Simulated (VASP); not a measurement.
# GW-BSE spectrum of Ge3N4, part 2 of 3

Wanted: the lowest vertical excitons of Ge3N4 and its absorption. The cell has space group Fd-3m. The start is a cell from a database of measured crystal structures.

VASP 6.6.1, plane waves and PAW; the level of theory is named at each step.

So far. Step 2 (Ground state): The cell has a gap of 1.90 eV on mesh and path and a pressure of -13.5 GPa, which holds the misfit of the given cell and coordinates with this functional, and any error of cutoff, mesh and data sets. Spin-orbit coupling is left out, which can shift or reorder these edges. Forces of up to 0.085 eV/Å remain in these settings.

## 3. Empty bands

Level of this step: LDA; plane waves and PAW (Ge_d_GW, N_GW) (VASP).

ALGO = Exact makes the empty bands from the converged ground state in one step. LOPTICS writes the k-derivatives of the orbitals (WAVEDER), which give the long-wavelength limit of the screening.

Input file INCAR:

```
SYSTEM = Ge3N4
PREC = Accurate
ENCUT = 450
ISMEAR = 0
SIGMA = 0.01
LREAL = .FALSE.
GGA = CA
NBANDS = 328
ALGO = Exact
NELM = 1
LWAVE = .TRUE.
LCHARG = .FALSE.
LOPTICS = .TRUE.
NEDOS = 1000
CSHIFT = 0.1
```

Input file POSCAR:

```
Ge3N4
1.0
    0.0000000000      4.1545500000      4.1545500000
    4.1545500000      0.0000000000      4.1545500000
    4.1545500000      4.1545500000      0.0000000000
Ge N
6 8
Direct
    0.6250000000      0.6250000000      0.6250000000
    0.1250000000      0.6250000000      0.6250000000
    0.6250000000      0.6250000000      0.1250000000
    0.6250000000      0.1250000000      0.6250000000
    0.0000000000      0.0000000000      0.0000000000
    0.2500000000      0.2500000000      0.2500000000
    0.3832000000      0.3832000000      0.3832000000
    0.3996000000      0.8668000000      0.8668000000
    0.3832000000      0.3832000000      0.8504000000
    0.8668000000      0.3996000000      0.8668000000
    0.8504000000      0.3832000000      0.3832000000
    0.8668000000      0.8668000000      0.8668000000
    0.3832000000      0.8504000000      0.3832000000
    0.8668000000      0.8668000000      0.3996000000
```

Input file KPOINTS:

```
Automatic mesh
0
Gamma
4 4 4
0 0 0
```

Potentials, in the order of the species: Ge_d_GW and N_GW (LDA family, release 64).

On the command line:

```console
> mpirun -np 8 vasp_std
```

Output:

```text
[banner, memory and clock lines left out]
running    8 mpi-ranks, on    1 nodes
 distrk:  each k-point on    8 cores,    1 groups
 distr:  one band on    1 cores,    8 groups

 POSCAR found type information on POSCAR GeN
 POSCAR found :  2 types and      14 ions
 [... a notice as in an earlier step ...]

 LDA part: xc-table for (Slater(with rela. corr.)+CA(PZ))
 , standard interpolation
 found WAVECAR, reading the header
  number of bands has changed, file:    76 present:   328
  trying to continue reading WAVECAR, but it might fail
 POSCAR, INCAR and KPOINTS ok, starting setup
 FFT: planning ... GRIDC
 FFT: planning ... GRID_SOFT
 FFT: planning ... GRID
 reading WAVECAR
 random initialization beyond band           76
 the WAVECAR file was read successfully
 initial charge from wavefunction
 entering main loop
       N       E                     dE             d eps       ncg     rms          rms(c)
DIA:   1    -0.105281103884E+03   -0.10528E+03    0.00000E+00     0   0.000E+00
   1 F= -.10528110E+03 E0= -.10528110E+03  d E =-.386689E-50
 writing wavefunctions
 optical routines
 imaginary and real dielectric function
 recalculating local potential from charge density
 direction            1
 direction            2
 direction            3
```

Wall time 86 s (8 MPI ranks of Intel Xeon Platinum 8259CL at 2.50GHz (Skylake/Cascade Lake), shared host); peak memory 3.4 GiB; 11 min of CPU time.

Parts of OUTCAR (step 3):

```text
 Found      8 irreducible k-points:

   k-points           NKPTS =      8   k-points in BZ     NKDIM =      8   number of bands    NBANDS=    328

   NELECT =     124.0000    total number of electrons

 E-fermi :   4.9774

 k-point     1 :       0.0000    0.0000    0.0000
  band No.  band energies     occupation
    ...
     58       4.5749      2.00000
     59       4.5749      2.00000
     60       4.8666      2.00000
     61       4.8666      2.00000
     62       4.8666      2.00000
     63       6.7808      0.00000
     64       6.8444      0.00000
     65       6.8444      0.00000
     66       6.8444      0.00000
     67       7.3748      0.00000
    ...

 k-point     2 :       0.2500    0.0000    0.0000
  band No.  band energies     occupation
    ...
     58       4.2828      2.00000
     59       4.2828      2.00000
     60       4.6066      2.00000
     61       4.7770      2.00000
     62       4.7770      2.00000
     63       7.3992      0.00000
     64       7.8125      0.00000
     65       7.8125      0.00000
     66       8.2021      0.00000
     67       8.2992      0.00000
    ...

  Total      -12.0942934    -12.0942934    -12.0942934      0.0000000     -0.0000000      0.0000000
  in kB     -135.1105049   -135.1105049   -135.1105049      0.0000000     -0.0000000      0.0000000
  external PRESSURE =    -135.1105049 kB  Pullay stress =       0.0000000 kB

 POSITION                                       TOTAL-FORCE (eV/Angst)
 -----------------------------------------------------------------------------------
      5.19319      5.19319      5.19319         0.000000     -0.000000      0.000000
      5.19319      3.11591      3.11591         0.000000     -0.000000      0.000000
      3.11591      3.11591      5.19319         0.000000     -0.000000      0.000000
      3.11591      5.19319      3.11591         0.000000     -0.000000      0.000000
      0.00000      0.00000      0.00000         0.000000     -0.000000      0.000000
      2.07728      2.07728      2.07728         0.000000     -0.000000      0.000000
      3.18405      3.18405      3.18405         0.048892      0.048892      0.048892
      7.20233      5.26132      5.26132        -0.048892      0.048892      0.048892
      5.12505      5.12505      3.18405        -0.048892     -0.048892      0.048892
      5.26132      7.20233      5.26132         0.048892     -0.048892      0.048892
      3.18405      5.12505      5.12505         0.048892     -0.048892     -0.048892
      7.20233      7.20233      7.20233        -0.048892     -0.048892     -0.048892
      5.12505      3.18405      5.12505        -0.048892      0.048892     -0.048892
      5.26132      5.26132      7.20233         0.048892      0.048892     -0.048892
 -----------------------------------------------------------------------------------
    total drift:                                0.000000      0.000000      0.000000

  FREE ENERGIE OF THE ION-ELECTRON SYSTEM (eV)
  ---------------------------------------------------
  free  energy   TOTEN  =      -105.2811038844 eV

  energy  without entropy=     -105.2811038844  energy(sigma->0) =     -105.28110388

 plasma frequency squared (from intraband transitions) (eV^2)
  --------------------------------------------------------------------------------------
       0.000       0.000       0.000
       0.000       0.000       0.000
       0.000       0.000       0.000

[... 8 parts as in an earlier step ...]

[... 5 further parts left out ...]
```

The gap is read on the k-mesh alone, so it is an upper bound where the band edges lie off the mesh.

Numbers from this step:

- gap on the k-mesh: 1.908 eV
- least direct gap on the k-mesh: 1.914 eV

WAVECAR now holds 328 bands for 124 electrons. Its independent-particle dielectric tensor has xx, yy, zz = 7.6, 7.6, 7.6 on this mesh, which isn't tested for convergence in mesh or bands and lacks local fields.

## 4. G0W0

This step: G0W0 on LDA; plane waves and PAW (Ge_d_GW, N_GW) (VASP 6.6.1).

G0W0 keeps orbitals and screening fixed and shifts each of the lowest NBANDSGW levels once. LWAVE keeps the quasiparticle levels in WAVECAR, and the W files hold the screened interaction for the next step.

Input file INCAR:

```
SYSTEM = Ge3N4
PREC = Accurate
ENCUT = 450
ISMEAR = 0
SIGMA = 0.01
LREAL = .FALSE.
GGA = CA
NBANDS = 328
ALGO = EVGW0
NELMGW = 1
ENCUTGW = 100
NOMEGA = 48
PRECFOCK = Fast
NBANDSGW = 72
LWAVE = .TRUE.
LCHARG = .FALSE.
```

POSCAR is that of step 3.

KPOINTS is that of step 3.

On the command line:

```console
> mpirun -np 8 vasp_std
```

Output:

```text
[banner, memory and clock lines left out]
running    8 mpi-ranks, on    1 nodes
 distrk:  each k-point on    8 cores,    1 groups
 distr:  one band on    1 cores,    8 groups

 POSCAR found type information on POSCAR GeN
 POSCAR found :  2 types and      14 ions
 [... a notice as in an earlier step ...]

|                                                                             |
|           W    W    AA    RRRRR   N    N  II  N    N   GGGG   !!!           |
|           W    W   A  A   R    R  NN   N  II  NN   N  G    G  !!!           |
|           W    W  A    A  R    R  N N  N  II  N N  N  G       !!!           |
|           W WW W  AAAAAA  RRRRR   N  N N  II  N  N N  G  GGG   !            |
|           WW  WW  A    A  R   R   N   NN  II  N   NN  G    G                |
|           W    W  A    A  R    R  N    N  II  N    N   GGGG   !!!           |
|                                                                             |
|     The default for ENCUTGWSOFT is different in this version of VASP.       |
|     please manually set ENCUTGWSOFT =100 in the INCAR file.                 |
|                                                                             |

 LDA part: xc-table for (Slater(with rela. corr.)+CA(PZ))
 , standard interpolation
 found WAVECAR, reading the header
 POSCAR, INCAR and KPOINTS ok, starting setup
 FFT: planning ... GRIDC
 FFT: planning ... GRID_SOFT
 FFT: planning ... GRID
 reading WAVECAR
 the WAVECAR file was read successfully
 initial charge from wavefunction
 available memory per node:     66.98 GB, setting MAXMEM to     68586

 The Fermi energy was updated, please check that it is located mid-gap
 values below the HOMO (VB) or above the LUMO (CB) will cause erroneous energies
 E-fermi :   5.8269

 calculate exact exchange contribution
 the WAVEDER file was read successfully
energies w=
    0.000    0.000    0.858    0.000    1.712    0.000    2.559    0.000
    3.397    0.000    4.223    0.000    5.035    0.000    5.833    0.000
    6.616    0.000    7.385    0.000    8.140    0.000    8.882    0.000
    9.614    0.000   10.338    0.000   11.054    0.000   11.767    0.000
   12.478    0.000   13.191    0.000   13.908    0.000   14.633    0.000
   15.369    0.000   16.121    0.000   16.892    0.000   17.688    0.000
   18.515    0.000   19.377    0.000   20.283    0.000   21.241    0.000
   22.262    0.000   23.356    0.000   24.539    0.000   25.828    0.000
   27.245    0.000   28.817    0.000   30.580    0.000   32.578    0.000
   34.872    0.000   37.540    0.000   40.694    0.000   44.487    0.000
   49.146    0.000   55.013    0.000   62.630    0.000   72.916    0.000
   87.552    0.000  109.990    0.000  148.605    0.000  230.349    0.000
 responsefunction array rank=     336
 LDA part: xc-table for (Slater(with rela. corr.)+CA(PZ))
 , standard interpolation

 min. memory requirement per mpi rank    450.0 MB, per node   3599.7 MB

 allocating   6 responsefunctions rank=   336
 shmem allocating  48 responsefunctions rank=   336
 response function shared by NCSHMEM nodes    1
 Doing            6  frequencies on each core in blocks of           48
NQ=   1    0.0000    0.0000    0.0000,
|.........|.........|.........|.........|.........|.........|.........|.........
 performed       2488000 updates of chi_q(r,r)
 total number of BLAS operations       2181.43 Gflops
NQ=   2    0.2500    0.0000    0.0000,
|.........|.........|.........|.........|.........|.........|.........|.........
 performed       6299000 updates of chi_q(r,r)
 total number of BLAS operations       5362.49 Gflops
NQ=   3    0.5000    0.0000    0.0000,
|.........|.........|.........|.........|.........|.........|.........|.........
 performed       9732000 updates of chi_q(r,r)
 total number of BLAS operations       8390.10 Gflops
NQ=   4    0.2500    0.2500    0.0000,
|.........|.........|.........|.........|.........|.........|.........|.........
 performed      13543000 updates of chi_q(r,r)
 total number of BLAS operations      11339.18 Gflops
NQ=   5    0.5000    0.2500    0.0000,
|.........|.........|.........|.........|.........|.........|.........|.........
 performed      18393000 updates of chi_q(r,r)
 total number of BLAS operations      15488.39 Gflops
NQ=   6   -0.2500    0.2500    0.0000,
|.........|.........|.........|.........|.........|.........|.........|.........
 performed      22865000 updates of chi_q(r,r)
 total number of BLAS operations      19314.38 Gflops
NQ=   7    0.5000    0.5000    0.0000,
|.........|.........|.........|.........|.........|.........|.........|.........
 performed      26015000 updates of chi_q(r,r)
 total number of BLAS operations      21992.60 Gflops
NQ=   8   -0.2500    0.5000    0.2500,
|.........|.........|.........|.........|.........|.........|.........|.........
 performed      29731000 updates of chi_q(r,r)
 total number of BLAS operations      25191.60 Gflops
 resolving degeneracies of screened two electron integrals

 calculate QP shifts <psi_nk| G(iteration)W_0 |psi_nk>: iteration 1
 writing wavefunctions
 entering main loop
```

Elapsed: 16 min, on 8 MPI ranks; peak memory 3.7 GiB; 1.9 h of CPU time.

From OUTCAR (step 4):

```text
 Found      8 irreducible k-points:

   k-points           NKPTS =      8   k-points in BZ     NKDIM =     64   number of bands    NBANDS=    328

   NELECT =     124.0000    total number of electrons

 E-fermi :   5.8269

 QP shifts <psi_nk| G(iteration)W_0 |psi_nk>: iteration 1
 for sc-GW calculations column KS-energies equals QP-energies in previous step
 and V_xc(KS)=  KS-energies - (<T + V_ion + V_H > + <T+V_H+V_ion>^1  + <V_x>^1)
 k-point   1 :       0.0000    0.0000    0.0000
  band No.  KS-energies  QP-energies   sigma(KS)   V_xc(KS)     V^pw_x(r,r')   Z            occupation Imag(sigma)
    ...
     59       4.5749       4.5575     -17.5105     -17.4878     -20.8632       0.7642       2.0000       0.0967
     60       4.8666       4.8830     -17.4975     -17.5189     -20.8275       0.7667       2.0000       0.0942
     61       4.8666       4.8830     -17.4975     -17.5189     -20.8275       0.7667       2.0000       0.0942
     62       4.8666       4.8830     -17.4975     -17.5189     -20.8275       0.7667       2.0000       0.0942
     63       6.7808       7.9602     -14.1444     -15.6267     -10.8617       0.7957       0.0000      -0.0716
     64       6.8444       7.8213     -11.9646     -13.1706      -8.5577       0.8100       0.0000      -0.0745
     65       6.8444       7.8213     -11.9646     -13.1706      -8.5577       0.8100       0.0000      -0.0745
     66       6.8444       7.8213     -11.9646     -13.1706      -8.5577       0.8100       0.0000      -0.0745
    ...

 k-point   2 :       0.2500    0.0000    0.0000
  band No.  KS-energies  QP-energies   sigma(KS)   V_xc(KS)     V^pw_x(r,r')   Z            occupation Imag(sigma)
    ...
     59       4.2828       4.2859     -17.2237     -17.2277     -20.5066       0.7671       2.0000       0.0971
     60       4.6066       4.5921     -17.2843     -17.2652     -20.6461       0.7640       2.0000       0.0974
     61       4.7770       4.8008     -17.5071     -17.5382     -20.7793       0.7660       2.0000       0.0930
     62       4.7770       4.8008     -17.5071     -17.5382     -20.7793       0.7660       2.0000       0.0930
     63       7.3992       8.4742     -12.3684     -13.7024      -8.7924       0.8058       0.0000      -0.0793
     64       7.8125       8.8752     -12.1978     -13.5185      -8.5828       0.8046       0.0000      -0.0820
     65       7.8125       8.8752     -12.1978     -13.5185      -8.5828       0.8046       0.0000      -0.0820
     66       8.2021       9.4569     -13.9377     -15.5230     -10.3212       0.7915       0.0000      -0.0848
    ...

 k-point   3 :       0.5000    0.0000    0.0000
  band No.  KS-energies  QP-energies   sigma(KS)   V_xc(KS)     V^pw_x(r,r')   Z            occupation Imag(sigma)
    ...
     59       4.1744       4.1775     -17.2389     -17.2428     -20.5178       0.7668       2.0000       0.0974
     60       4.3093       4.2603     -17.0620     -16.9978     -20.4666       0.7633       2.0000       0.1014
     61       4.7812       4.8056     -17.5116     -17.5435     -20.7632       0.7663       2.0000       0.0925
     62       4.7812       4.8056     -17.5116     -17.5435     -20.7632       0.7663       2.0000       0.0925
     63       8.2970       9.4217     -12.5679     -13.9761      -8.6274       0.7987       0.0000      -0.0916
     64       8.4048       9.7173     -13.1821     -14.8310      -9.3486       0.7960       0.0000      -0.0886
     65       9.4340      10.8091     -13.0934     -14.8261      -9.1258       0.7936       0.0000      -0.0968
     66       9.4340      10.8091     -13.0934     -14.8261      -9.1258       0.7936       0.0000      -0.0968
    ...

[... 8 parts as in an earlier step ...]

[... 5 further parts left out ...]
```

Numbers from this step:

```
quasiparticle gap on the mesh                 : 2.895 eV
smallest direct quasiparticle gap on the mesh : 2.938 eV
gap of the starting orbitals on the mesh      : 1.908 eV
```

GW takes the gap from 1.908 to 2.895 eV. The band edges change places after GW: the least gap now runs from band 62 at (-0.25, 0.25, 0) to band 64 at Γ, while the states that bound the starting gap (band 62 at (-0.25, 0.25, 0), band 63 at Γ) lie 3.034 eV apart. Spin-orbit coupling is left out. The value holds for 328 bands, ENCUTGW = 100 eV and this mesh, and isn't shown to be converged in them.

[end of part 2 of 3]

[Lines on the potential files, build, host, timing and source positions are cut from VASP's logs without a mark.]

[Logs are printed without paths, hosts, clocks, repeated set-up lines and the standing remarks that a program may print on its own settings, such as how far it seeks lower states.]

[Hosts, paths, dates, database ids (printed as entryN), source tags and the programs' standing remarks are cut or masked in the printed files.]

[Pressures printed for these runs are not shown converged in the cutoff: they can be off by several GPa and have the wrong sign.]

[In band tables of VASP the shares of atoms and orbitals are scaled to a sum of 1 inside the atoms' spheres.]
